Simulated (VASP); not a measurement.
Runs of VASP 6.6.1 on K2Pt. All rows change the cell; the cell of one of them follows. It takes space group Fm-3m (No. 225, cubic). Conventional cell: a = 7.941 Å, b = 7.941 Å, c = 7.941 Å, α = 90.00°, β = 90.00°, γ = 90.00°. Around K (site symmetry -43m) lie 4 Pt at 3.44 Å. Around Pt (site symmetry m-3m) lie 8 K at 3.44 Å. The cell comes from a database or a generator and needn't be the stable form of this composition.

| cell | gap on the mesh (eV) | pressure (GPa) |
| --- | --- | --- |
| strain +0.050 along x and y, +0.050 along z, atoms carried along | 1.11 | -2.1 |
| strain +0.000 along x and y, -0.050 along z, atoms carried along | (b) | 0.3 |
| strain -0.025 along x and y, -0.050 along z, atoms carried along | 1.51 | 1.4 |
| strain -0.050 along x and y, +0.000 along z, atoms carried along | (a) | 1.4 |

Alike in all rows: task single point; level PBEsol; potentials or basis VASP PAW PBE potentials, release 64 (K_sv, Pt); no spin polarisation; k mesh 6 × 6 × 6; cutoff (eV) 520; smearing gaussian 0.05 eV.

Question: Fill in the values left out.

Answer: (a) 1.50; (b) 1.41.

Caveats: the PAW data sets were made with another functional, which shifts forces and pressure a little; spin-orbit coupling is left out, which moves the levels of the heavy elements.

A k mesh can miss the band edges, and the runs leave out spin-orbit coupling on Pt.

Cost: 4 timed runs behind this (PBEsol single point; inputs of 3 atoms) took 30 to 59 s of wall time each, on one MPI rank of Intel Xeon 6975P-C (Granite Rapids). Launch command: `mpirun -np 1 vasp_std > vasp.out`. The hosts were shared with other jobs, which can slow a run.
